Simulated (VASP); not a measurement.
# MgMnB4 under several levels and settings, part 3 of 5

Several runs on MgMnB4, each with its own level, job or cell. The cell is invented: it takes the structure of COD entry 1000026, MgB2 (space group 191 there), with some of its atoms replaced by other elements, volume scaled by an estimate. It may not be a known or stable phase. Left out of this account: 1 further run (EFG: it ended without a result to show).

VASP 6.6.1, plane waves and PAW; the level of theory is named at each step.

Still holding for the runs below: The cell holds one magnetic atom, so no antiferromagnetic order fits into it.

So far, pressure (GPa): step 2 (relaxation of the start cell) -0.00493; step 3 (second relaxation) -0.0226.

### 5. Self-consistent run (PBE + D3 + U, through ASE)

This step: PBE with D3, DFT+U (Mn d 3 eV), spin-polarised from a ferromagnetic start (one magnetic atom a cell); plane waves and PAW (Mn_sv_GW, Mg_sv_GW, B_GW); invented cell (VASP 6.6.1).

A single point gives energy, forces and stress at these settings. A dispersion term adds the long-range attraction that semilocal functionals lack. D3 makes the C6 coefficients depend on coordination; zero damping switches the term off at short range. A Hubbard U penalises fractional filling of the localised shell, which semilocal functionals favour.

The input, run.py:

```python
import numpy as np
from ase.calculators.vasp import Vasp
from ase.io import read
from ase.dft.bandgap import bandgap

atoms = read('MgMnB4.cif')

calc = Vasp(
    xc='pbe',
    pp='PBE',
    prec='Accurate',
    encut=560,
    ediff=1e-06,
    nelm=100,
    ismear=-1,
    sigma=0.02,
    lreal=False,
    algo='Normal',
    ivdw=11,
    nbands=27,
    ispin=2,
    ldau=True,
    ldautype=2,
    ldaul=[2, -1, -1],
    ldauu=[3.0, 0.0, 0.0],
    ldauj=[0.0, 0.0, 0.0],
    ldauprint=1,
    lasph=True,
    lmaxmix=4,
    lorbit=11,
    lwave=False,
    lcharg=False,
    kpar=2,
    isif=2,
    pp_version='64',
    setups={'Mn': '_sv_GW', 'Mg': '_sv_GW', 'B': '_GW'},
    kpts=(9, 9, 4),
    gamma=True,
    txt='vasp.out',
    magmom=[4.0, 0.0, 0.0, 0.0, 0.0, 0.0],
)
atoms.calc = calc

print("energy (eV):", round(atoms.get_potential_energy(), 6))
print("Fermi level (eV):", round(calc.get_fermi_level(), 4))
print("forces (eV/A):")
print(np.round(atoms.get_forces(), 4))
print("stress (GPa, Voigt, tension positive):", np.round(atoms.get_stress() * 160.21766, 3))
print("magnetic moment (muB):", round(atoms.get_magnetic_moment(), 3))
gap, p1, p2 = bandgap(calc, direct=False)
print("gap on the mesh (eV):", round(gap, 4))
```

The input, MgMnB4.cif:

```cif
data_MgMnB4
_cell_length_a 3.00688470
_cell_length_b 3.00688391
_cell_length_c 6.61158214
_cell_angle_alpha 90.00000000
_cell_angle_beta 90.00000000
_cell_angle_gamma 119.99999759
_space_group_name_H-M_alt 'P1'
_space_group_name_Hall 'P 1'
_space_group_IT_number 1
loop_
_space_group_symop_operation_xyz
'x,y,z'
loop_
_atom_site_label
_atom_site_type_symbol
_atom_site_symmetry_multiplicity
_atom_site_Wyckoff_symbol
_atom_site_fract_x
_atom_site_fract_y
_atom_site_fract_z
_atom_site_occupancy
Mn1 Mn 1 a 0.0000000000 0.0000000000 0.5000000000 1
Mg1 Mg 1 a 0.0000000000 0.0000000000 0.0000000000 1
B1 B 1 a 0.3333333300 0.6666666700 0.7266369336 1
B2 B 1 a 0.3333333300 0.6666666700 0.2733630664 1
B3 B 1 a 0.6666666700 0.3333333300 0.7266369336 1
B4 B 1 a 0.6666666700 0.3333333300 0.2733630664 1
```

The projector-augmented-wave data sets are Mn_sv_GW, Mg_sv_GW and B_GW (PBE family, release 64).

On the command line:

```console
export ASE_VASP_COMMAND="mpirun -np 2 vasp_std"
python run.py
```

Output:

```text
energy (eV): -53.044098
Fermi level (eV): 7.9
forces (eV/A):
[[ 0.     0.     0.   ]
 [ 0.     0.     0.   ]
 [ 0.    -0.     0.565]
 [-0.    -0.    -0.565]
 [-0.     0.     0.565]
 [ 0.     0.    -0.565]]
stress (GPa, Voigt, tension positive): [-3.637 -3.637 -2.733  0.    -0.    -0.   ]
magnetic moment (muB): 3.318
gap on the mesh (eV): 0.0
```

It took 89 s on 2 MPI ranks of Intel Xeon Platinum 8488C (Sapphire Rapids), shared host; peak memory 0.57 GiB; 2.9 min of CPU time.

ASE turned this into the INCAR:

```
ENCUT = 560.000000
SIGMA = 0.020000
EDIFF = 1.00e-06
ALGO = Normal
GGA = PE
PREC = Accurate
ISIF = 2
ISMEAR = -1
ISPIN = 2
KPAR = 2
LDAUPRINT = 1
LDAUTYPE = 2
LMAXMIX = 4
LORBIT = 11
NBANDS = 27
NELM = 100
IVDW = 11
LDAUL = 2 -1 -1
MAGMOM = 1*4.0000 5*0.0000
LDAUU = 3.0 0.0 0.0
LDAUJ = 0.0 0.0 0.0
LASPH = .TRUE.
LCHARG = .FALSE.
LDAU = .TRUE.
LWAVE = .FALSE.
LREAL = .FALSE.
```

ASE turned this into the KPOINTS:

```
KPOINTS created by Atomic Simulation Environment
0
Gamma
9 9 4
0 0 0
```

vasp.out:

```text
[... set-up lines as in an earlier step ...]
 entering main loop
       N       E                     dE             d eps       ncg     rms          rms(c)
DAV:   1     0.359221510901E+03    0.35922E+03   -0.21091E+04  5928   0.239E+03
DAV:   2    -0.567954675139E+02   -0.41602E+03   -0.39853E+03  6241   0.926E+02
DAV:   3    -0.991020039093E+02   -0.42307E+02   -0.40965E+02  6870   0.303E+02
DAV:   4    -0.101159844258E+03   -0.20578E+01   -0.20254E+01  6608   0.550E+01
DAV:   5    -0.101269994163E+03   -0.11015E+00   -0.10906E+00  6845   0.118E+01    0.932E+01
DAV:   6    -0.127700548758E+03   -0.26431E+02   -0.10047E+03  6555   0.280E+02    0.666E+01
DAV:   7    -0.526494262310E+02    0.75051E+02   -0.31921E+02  5840   0.569E+02    0.195E+01
DAV:   8    -0.509493528190E+02    0.17001E+01   -0.45914E+01  6632   0.115E+02    0.103E+01
DAV:   9    -0.504825342655E+02    0.46682E+00   -0.33464E+00  6616   0.353E+01    0.665E+00
DAV:  10    -0.506488188983E+02   -0.16628E+00   -0.20755E-01  6784   0.618E+00    0.667E+00
DAV:  11    -0.507340166572E+02   -0.85198E-01   -0.26065E-02  6692   0.270E+00    0.677E+00
DAV:  12    -0.514676162266E+02   -0.73360E+00   -0.11152E+00  6704   0.226E+01    0.763E+00
DAV:  13    -0.516857549371E+02   -0.21814E+00   -0.19341E-01  6856   0.883E+00    0.652E+00
DAV:  14    -0.514687268603E+02    0.21703E+00   -0.31525E+00  6381   0.454E+01    0.665E+00
DAV:  15    -0.514598995271E+02    0.88273E-02   -0.42048E-01  6960   0.183E+01    0.517E+00
DAV:  16    -0.515634848122E+02   -0.10359E+00   -0.11051E+00  6888   0.299E+01    0.297E+00
DAV:  17    -0.516831547601E+02   -0.11967E+00   -0.17656E-01  6808   0.964E+00    0.271E+00
DAV:  18    -0.518002165494E+02   -0.11706E+00   -0.24835E-01  6872   0.105E+01    0.201E+00
DAV:  19    -0.518060477633E+02   -0.58312E-02   -0.64115E-03  6278   0.109E+00    0.191E+00
DAV:  20    -0.518431397319E+02   -0.37092E-01   -0.20637E-02  6688   0.322E+00    0.122E+00
DAV:  21    -0.518599632163E+02   -0.16823E-01   -0.23159E-02  7197   0.370E+00    0.549E-01
DAV:  22    -0.518583696942E+02    0.15935E-02   -0.16881E-02  6743   0.351E+00    0.544E-01
DAV:  23    -0.518626601259E+02   -0.42904E-02   -0.86364E-03  6877   0.245E+00    0.146E-01
DAV:  24    -0.518627127948E+02   -0.52669E-04   -0.71478E-04  6636   0.589E-01    0.128E-01
DAV:  25    -0.518626036532E+02    0.10914E-03   -0.14068E-04  6527   0.386E-01    0.144E-01
DAV:  26    -0.518627217275E+02   -0.11807E-03   -0.10568E-04  6078   0.275E-01    0.788E-02
DAV:  27    -0.518627904173E+02   -0.68690E-04   -0.95513E-05  6133   0.256E-01    0.232E-02
DAV:  28    -0.518627953669E+02   -0.49496E-05   -0.15448E-05  5357   0.968E-02    0.865E-03
DAV:  29    -0.518627949953E+02    0.37161E-06   -0.27971E-06  3121   0.531E-02
   1 F= -.53045660E+02 E0= -.53044098E+02  d E =-.312455E-02  mag=     3.3174
```

Parts of OUTCAR (step 5):

```text
   k-points           NKPTS =     36   k-points in BZ     NKDIM =     36   number of bands    NBANDS=     27

   ENCUT  =  560.0 eV  41.16 Ry    6.42 a.u.   5.80  5.80 12.76*2*pi/ulx,y,z

   NELECT =      37.0000    total number of electrons

atom =   1  type =  1  l = 2

 onsite density matrix

spin component  1

  0.8207 -0.0000 -0.0000 -0.0000  0.0000
 -0.0000  0.7503 -0.0000  0.0000 -0.0000
 -0.0000 -0.0000  0.8798 -0.0000 -0.0000
 -0.0000  0.0000 -0.0000  0.7503  0.0000
  0.0000 -0.0000 -0.0000  0.0000  0.8207

spin component  2

  0.1642  0.0000 -0.0000  0.0000  0.0000
  0.0000  0.1731  0.0000  0.0000  0.0000
 -0.0000  0.0000  0.0709  0.0000 -0.0000
  0.0000  0.0000  0.0000  0.1731 -0.0000
  0.0000  0.0000 -0.0000 -0.0000  0.1642

 occupancies and eigenvectors

  o =  0.0709  v =  0.0000  0.0000  0.0000  0.0000  0.0000  0.0000  0.0000  1.0000 -0.0000  0.0000      0.0000  0.0000  0.0000  0.0000  0.0000  0.0000  0.0000  0.0000  0.0000  0.0000
  o =  0.1642  v =  0.0000  0.0000  0.0000  0.0000  0.0000  0.7693 -0.0000  0.0000 -0.0000 -0.6389      0.0000  0.0000  0.0000  0.0000  0.0000  0.0000  0.0000  0.0000  0.0000  0.0000
  o =  0.1642  v =  0.0000  0.0000  0.0000  0.0000  0.0000 -0.6389 -0.0000  0.0000 -0.0000 -0.7693      0.0000  0.0000  0.0000  0.0000  0.0000  0.0000  0.0000  0.0000  0.0000  0.0000
  o =  0.1731  v =  0.0000  0.0000  0.0000  0.0000  0.0000  0.0000  0.9424 -0.0000 -0.3346 -0.0000      0.0000  0.0000  0.0000  0.0000  0.0000  0.0000  0.0000  0.0000  0.0000  0.0000
  o =  0.1731  v =  0.0000  0.0000  0.0000  0.0000  0.0000  0.0000  0.3346 -0.0000  0.9424 -0.0000      0.0000  0.0000  0.0000  0.0000  0.0000  0.0000  0.0000  0.0000  0.0000  0.0000
  o =  0.7503  v = -0.0000 -0.9424 -0.0000  0.3346  0.0000  0.0000  0.0000  0.0000  0.0000  0.0000      0.0000  0.0000  0.0000  0.0000  0.0000  0.0000  0.0000  0.0000  0.0000  0.0000
  o =  0.7503  v = -0.0000 -0.3346 -0.0000 -0.9424  0.0000  0.0000  0.0000  0.0000  0.0000  0.0000      0.0000  0.0000  0.0000  0.0000  0.0000  0.0000  0.0000  0.0000  0.0000  0.0000
  o =  0.8207  v = -0.6309 -0.0000 -0.0000 -0.0000 -0.7759  0.0000  0.0000  0.0000  0.0000  0.0000      0.0000  0.0000  0.0000  0.0000  0.0000  0.0000  0.0000  0.0000  0.0000  0.0000
  o =  0.8207  v =  0.7759 -0.0000 -0.0000 -0.0000 -0.6309  0.0000  0.0000  0.0000  0.0000  0.0000      0.0000  0.0000  0.0000  0.0000  0.0000  0.0000  0.0000  0.0000  0.0000  0.0000
  o =  0.8798  v =  0.0000  0.0000 -1.0000  0.0000  0.0000  0.0000  0.0000  0.0000  0.0000  0.0000      0.0000  0.0000  0.0000  0.0000  0.0000  0.0000  0.0000  0.0000  0.0000  0.0000

 E-fermi :   7.9000

 spin component 1
 k-point     1 :       0.0000    0.0000    0.0000
  band No.  band energies     occupation
    ...
     13       3.4973      1.00000
     14       3.6342      1.00000
     15       4.5459      1.00000
     16       4.5459      1.00000
     17       4.9684      1.00000
     18       7.9594      0.04892
     19       7.9594      0.04892
     20       8.6916      0.00000
     21       8.6916      0.00000
     22      10.9619      0.00000
    ...

 k-point     2 :       0.1111   -0.0000    0.0000
  band No.  band energies     occupation
    ...
     15       3.9248      1.00000
     16       4.2978      1.00000
     17       5.5154      1.00000
     18       7.6109      1.00000
     19       7.7187      0.99988
     20       7.9390      0.12504
     21       8.0587      0.00036
     22      11.1151      0.00000
     23      13.8811      0.00000
     24      14.6196      0.00000
    ...

 Edisp (eV)   -1.18287

  Total       1.17525     1.17525     0.88311     0.00000     0.00000     0.00000
  in kB      36.37245    36.37244    27.33113     0.00001     0.00000     0.00000
  external pressure =       33.36 kB  Pullay stress =        0.00 kB

 POSITION                                       TOTAL-FORCE (eV/Angst)
 -----------------------------------------------------------------------------------
      0.00000      0.00000      3.30579         0.000000      0.000000      0.000000
      0.00000      0.00000      0.00000         0.000000      0.000000      0.000000
      0.00000      1.73603      4.80422         0.000000     -0.000000      0.565044
      0.00000      1.73603      1.80736        -0.000000     -0.000000     -0.565044
      1.50344      0.86801      4.80422        -0.000000      0.000000      0.565044
      1.50344      0.86801      1.80736         0.000000      0.000000     -0.565044
 -----------------------------------------------------------------------------------
    total drift:                               -0.000000     -0.000000      0.000000

  FREE ENERGIE OF THE ION-ELECTRON SYSTEM (eV)
  ---------------------------------------------------
  free  energy   TOTEN  =       -53.0456604186 eV

  energy  without entropy=      -53.0425358732  energy(sigma->0) =      -53.04409815

 magnetization (x)
# of ion       s       p       d       f       tot
--------------------------------------------------
    1        0.014   0.016   3.263   0.001   3.294
    2       -0.001  -0.004  -0.000   0.000  -0.005
    3        0.003  -0.008   0.000   0.000  -0.005
    4        0.003  -0.008   0.000   0.000  -0.005
    5        0.003  -0.008   0.000   0.000  -0.005
    6        0.003  -0.008   0.000   0.000  -0.005
--------------------------------------------------
tot          0.025  -0.019   3.263   0.001   3.270

[... 1 part as in an earlier step ...]

[... 19 further parts left out ...]
```

A U on the itinerant d states of such a compound is hard to justify; it moves the bands at the Fermi level and favours large moments. At this level the cell is under a pressure of 3.3 GPa, so at these settings it is away from equilibrium. Dispersion corrections of this kind ignore metallic screening and tend to overbind metals.

Numbers from this step:

```yaml
scf_cycles: 29
electrons: 37
bands: 27
free_energy_toten: -53.0457 eV
energy_at_zero_smearing: -53.0441 eV
fermi_energy: 7.9 eV
pressure: 3.336 GPa
moment_of_the_cell_from_the_last_line_of_the_log: 3.317 μB
```

Spin moment in the PAW sphere by atom:

| atom | spin moment in the PAW sphere (μB) |
| --- | --- |
| Mn1 | 3.29 |
| Mg2 | -0.01 |
| B3 | -0.01 |
| B4 | -0.01 |
| B5 | -0.01 |
| B6 | -0.01 |

Force by atom:

| atom | x (eV/Å) | y (eV/Å) | z (eV/Å) | size |
| --- | --- | --- | --- | --- |
| Mn1 | 0.000 | 0.000 | 0.000 | 0.000 |
| Mg2 | 0.000 | 0.000 | 0.000 | 0.000 |
| B3 | 0.000 | 0.000 | 0.565 | 0.565 |
| B4 | 0.000 | 0.000 | -0.565 | 0.565 |
| B5 | 0.000 | 0.000 | 0.565 | 0.565 |
| B6 | 0.000 | 0.000 | -0.565 | 0.565 |

The pressure is 3.34 GPa and the largest force 0.565 eV/Å, so the cell is not at a minimum at these settings.

(Continued in part 4 of 5.)

[Lines on the potential files, build, host, timing and source positions are cut from VASP's logs without a mark.]

[Logs are printed without paths, hosts, clocks, repeated set-up lines and the standing remarks that a program may print on its own settings, such as how far it seeks lower states.]

[Hosts, paths, dates, database ids (printed as entryN), source tags and the programs' standing remarks are cut or masked in the printed files.]

[A measured line is paired with the nearest computed mode of its activity, which favours agreement.]

[In band tables of VASP the shares of atoms and orbitals are scaled to a sum of 1 inside the atoms' spheres.]
